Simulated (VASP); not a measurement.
# SbPb (Cmmm) in VASP: single point with r2SCAN

Aim: the single point of SbPb with r2SCAN.

Program: VASP 6.6.1. These are calculated values, not measurements. Logs are shortened: lines on timing, memory, paths and dates and some standing lists are left out, and cuts for length are marked.

## 1. The cell of the first run

Symmetry: Cmmm, No. 65, orthorhombic system. The conventional cell has a = 4.089 Å, b = 5.345 Å, c = 5.383 Å, α = 90.00°, β = 90.00°, γ = 90.00°. Sb (site symmetry mmm) has 6 Sb at 3.36 to 4.09 Å and 8 Pb at 3.38 to 3.79 Å within 4.4 Å. Within 4.4 Å of Pb (site symmetry mmm) lie 6 Pb at 3.36 to 4.09 Å and 8 Sb at 3.38 to 3.79 Å.

## 2. Single point, r2SCAN

Contents of POSCAR:

```
SbPb
1.0
    2.0443810764     -2.6724293833      0.0000000000
    2.0443810764      2.6724293833      0.0000000000
    0.0000000000      0.0000000000      5.3834123269
Sb Pb
1 1
Direct
    0.5000000000      0.5000000000      0.5000000000
    0.0000000000      0.0000000000      0.0000000000
```

Contents of INCAR.step1:

```
PREC     = Accurate       # precision mode
ENCUT    = 520            # plane-wave cutoff, eV
ISMEAR   = 0              # smearing method
SIGMA    = 0.1            # smearing width, eV
LREAL    = False          # projectors in reciprocal space
LASPH    = True           # aspherical terms in the spheres
NELM     = 100            # most SCF steps
NBANDS   = 16             # bands
GGA      = PE             # functional
ALGO     = Normal         # electronic algorithm
EDIFF    = 1E-4           # SCF threshold, eV
LWAVE    = True           # write WAVECAR
LCHARG   = False          # write CHGCAR
```

Contents of INCAR.step2:

```
PREC     = Accurate       # precision mode
ENCUT    = 520            # plane-wave cutoff, eV
EDIFF    = 1E-7           # SCF threshold, eV
ISMEAR   = 0              # smearing method
SIGMA    = 0.1            # smearing width, eV
LREAL    = False          # projectors in reciprocal space
LASPH    = True           # aspherical terms in the spheres
NELM     = 100            # most SCF steps
ALGO     = Normal         # electronic algorithm
ISIF     = 2              # what is computed and relaxed
LWAVE    = False          # write WAVECAR
LCHARG   = False          # write CHGCAR
METAGGA  = R2SCAN         # meta-GGA
LMIXTAU  = True         
NBANDS   = 16             # bands
ISTART   = 1
```

Contents of KPOINTS:

```
Automatic mesh
0
Gamma
  12 12 8
```

Potentials or basis: VASP PAW PBE potentials, release 64 (Sb, Pb_d).

Launch:

```console
cat potpaw_PBE.64/Sb/POTCAR potpaw_PBE.64/Pb_d/POTCAR > POTCAR
cp INCAR.step1 INCAR
mpirun -np 1 vasp_std > vasp.out
cp INCAR.step2 INCAR
mpirun -np 1 vasp_std > vasp.out
```

OUTCAR:

```text
PREC = Accurate
   ENCUT = 520
   EDIFF = 1E-7
   ISMEAR = 0
   LREAL = False
   LASPH = True
   NELM = 100
   ISIF = 2
   METAGGA = R2SCAN
   ISTART = 1

 ion  position               nearest neighbor table
   1  0.500  0.500  0.500-   2 3.38   2 3.38   2 3.38   2 3.38   2 3.79   2 3.79   2 3.79   2 3.79

   2  0.000  0.000  0.000-   1 3.38   1 3.38   1 3.38   1 3.38   1 3.79   1 3.79   1 3.79   1 3.79

  LATTYP: Found a base centered orthorhombic cell.
 ALAT       =     4.0887621528
 B/A-ratio  =     1.3072070634
 C/A-ratio  =     1.3166362155

  Lattice vectors:

 A1 = (   2.0443810764,  -2.6724293833,   0.0000000000)
 A2 = (   2.0443810764,   2.6724293833,   0.0000000000)
 A3 = (   0.0000000000,   0.0000000000,   5.3834123269)

Analysis of symmetry for initial positions (statically):
=====================================================================
 Subroutine PRICEL returns:
 Original cell was already a primitive cell.

 Routine SETGRP: Setting up the symmetry group for a
 base centered orthorhombic supercell.

 Subroutine GETGRP returns: Found  8 space group operations
 (whereof  8 operations were pure point group operations)
 out of a pool of  8 trial point group operations.

The static configuration has the point symmetry D_2h.

Analysis of symmetry for dynamics (positions and initial velocities):
=====================================================================
 Subroutine PRICEL returns:
 Original cell was already a primitive cell.

 Routine SETGRP: Setting up the symmetry group for a
 base centered orthorhombic supercell.

 Subroutine GETGRP returns: Found  8 space group operations
 (whereof  8 operations were pure point group operations)
 out of a pool of  8 trial point group operations.

The dynamic configuration has the point symmetry D_2h.

 Subroutine INISYM returns: Found  8 space group operations
 (whereof  8 operations are pure point group operations),
 and found     1 'primitive' translations

----------------------------------------------------------------------------------------

                                     Primitive cell

  volume of cell :      58.8242

  direct lattice vectors                    reciprocal lattice vectors
     2.044381076 -2.672429383  0.000000000     0.244572798 -0.187095683  0.000000000
     2.044381076  2.672429383  0.000000000     0.244572798  0.187095683  0.000000000
[... 84 lines left out ...]
   NELM   =    100;   NELMIN=  2; NELMDL=  0     # of ELM steps
   EDIFF  = 0.1E-06   stopping-criterion for ELM
   LREAL  =      F    real-space projection
   EDIFFG = 0.1E-05   stopping-criterion for IOM
   NSW    =      0    number of steps for IOM
   IBRION =     -1    ionic relax: 0-MD 1-quasi-New 2-CG
   NFREE  =      0    steps in history (QN), initial steepest desc. (CG)
   ISIF   =      2    stress and relaxation
   ISYM   =      2    0-nonsym 1-usesym 2-fastsym
   POTIM  = 0.5000    time-step for ionic-motion
   TEBEG  =    0.0;   TEEND  =   0.0 temperature during run
   PSTRESS=    0.0 pullay stress
   NELECT =      19.0000    total number of electrons
   NUPDOWN=      -1.0000    fix difference up-down
   EMIN   =  10.00;   EMAX   =-10.00  energy-range for DOS
   EFERMI =   0.00;   METHOD = LEGACY
   ISMEAR =     0;   SIGMA  =   0.10  broadening in eV -4-tet -1-fermi 0-gaus
   EFERMI_NEDOS =   21; number of points for ismear=-14 and -15
   IALGO  =     38    algorithm
   IMIX   =      4    mixing-type and parameters
     AMIX     =   0.40;   BMIX     =  1.00
     AMIX_MAG =   1.60;   BMIX_MAG =  1.00
  volume/ion in A,a.u.               =      29.41       198.48
  Fermi-wavevector in a.u.,A,eV,Ry     =   1.123244  2.122623 17.166160  1.261677
  Thomas-Fermi vector in A             =   2.259909
   LORBIT       =      0    0 simple, 1 ext, 2 COOP (PROOUT), +10 PAW based schemes
   METAGGA = R2SCAN    functional components
   LHFCALC =     F    Hartree Fock is set to
   AEXX    =    0.0000 exact exchange contribution
   IVDW    =     0    specifies the selected vdW correction
   LEPSILON=     F    determine dielectric tensor
   LRPA    =     F    only Hartree local field effects (RPA)
 non-spin polarized calculation
 Gauss-broadening in eV      SIGMA  =   0.10
  energy-cutoff  :      520.00
  volume of cell :       58.82
 maximum number of plane-waves:      1606
 NGX is ok and might be reduce to    28
   NGX = 13   NGY = 13   NGZ = 21

 number of electron      19.0000002 magnetization

 Free energy of the ion-electron system (eV)
  ---------------------------------------------------
  ext. energy  EPLUGINS =         0.00000000
  ---------------------------------------------------
  free energy    TOTEN  =       -81.67592132 eV

  energy without entropy =      -81.66978216  energy(sigma->0) =      -81.67285174

 E-fermi :   7.4243     XC(G=0): -10.6943

 val. band max:        7.3998141488   @ k =   0.0833   0.0000   0.5000
 cond. band min:       7.4551514147   @ k =   0.4167   0.1667   0.3750
 fundamental gap:      0.0553372659
 Fermi energy:         7.4243479136

 k-point     1 :       0.0000    0.0000    0.0000
  band No.  band energies     occupation
      1     -10.5960      2.00000
      2     -10.4867      2.00000
      3     -10.2903      2.00000
      4     -10.2505      2.00000
      5     -10.2413      2.00000
      6      -5.1959      2.00000
[... 433 lines left out ...]
      3     -10.3433      2.00000
      4     -10.2980      2.00000
      5     -10.2002      2.00000
      6      -2.7813      2.00000
[... 8 lines left out ...]
     15      16.0864      0.00000
     16      17.4256      0.00000

 [... further k-points ...]

------------------------ aborting loop because EDIFF is reached ----------------------------------------

  FORCE on cell =-STRESS in cart. coord.  units (eV):
  Direction    XX          YY          ZZ          XY          YZ          ZX
  --------------------------------------------------------------------------------------
  -------------------------------------------------------------------------------------
  Total       -0.0094545     -0.0106524     -0.0215963      0.0000000      0.0000000      0.0000000
  in kB       -0.2575105     -0.2901352     -0.5882123      0.0000000      0.0000000      0.0000000
  external PRESSURE =      -0.3786193 kB  Pullay stress =       0.0000000 kB

 VOLUME and BASIS-vectors are now :
 -----------------------------------------------------------------------------
  energy-cutoff  :      520.00
  volume of cell :       58.82
      direct lattice vectors                 reciprocal lattice vectors
     2.044381076 -2.672429383  0.000000000     0.244572798 -0.187095683  0.000000000
     2.044381076  2.672429383  0.000000000     0.244572798  0.187095683  0.000000000
     0.000000000  0.000000000  5.383412327     0.000000000  0.000000000  0.185755788

 POSITION                                       TOTAL-FORCE (eV/Angst)
 -----------------------------------------------------------------------------------
      2.04438      0.00000      2.69171         0.000000      0.000000      0.000000
      0.00000      0.00000      0.00000         0.000000     -0.000000      0.000000
 -----------------------------------------------------------------------------------
    total drift:                                0.000000      0.000000     -0.000000

  FREE ENERGIE OF THE ION-ELECTRON SYSTEM (eV)
  ---------------------------------------------------
  free  energy   TOTEN  =       -81.6759213197 eV

  energy  without entropy=      -81.6697821581  energy(sigma->0) =      -81.67285174
```

Run time: 7.6 min. Hardware: 1 thread of Intel Xeon Platinum 8375C at 2.90GHz (Ice Lake), shared host; peak memory 0.35 GiB.

Results:

| Item | Value |
| --- | --- |
| Free energy | -81.6759 eV |
| Pressure | 0.0 GPa |

Caveat: the PAW data sets were made with another functional, which shifts forces and pressure a little; spin-orbit coupling is left out, which moves the levels of the heavy elements.
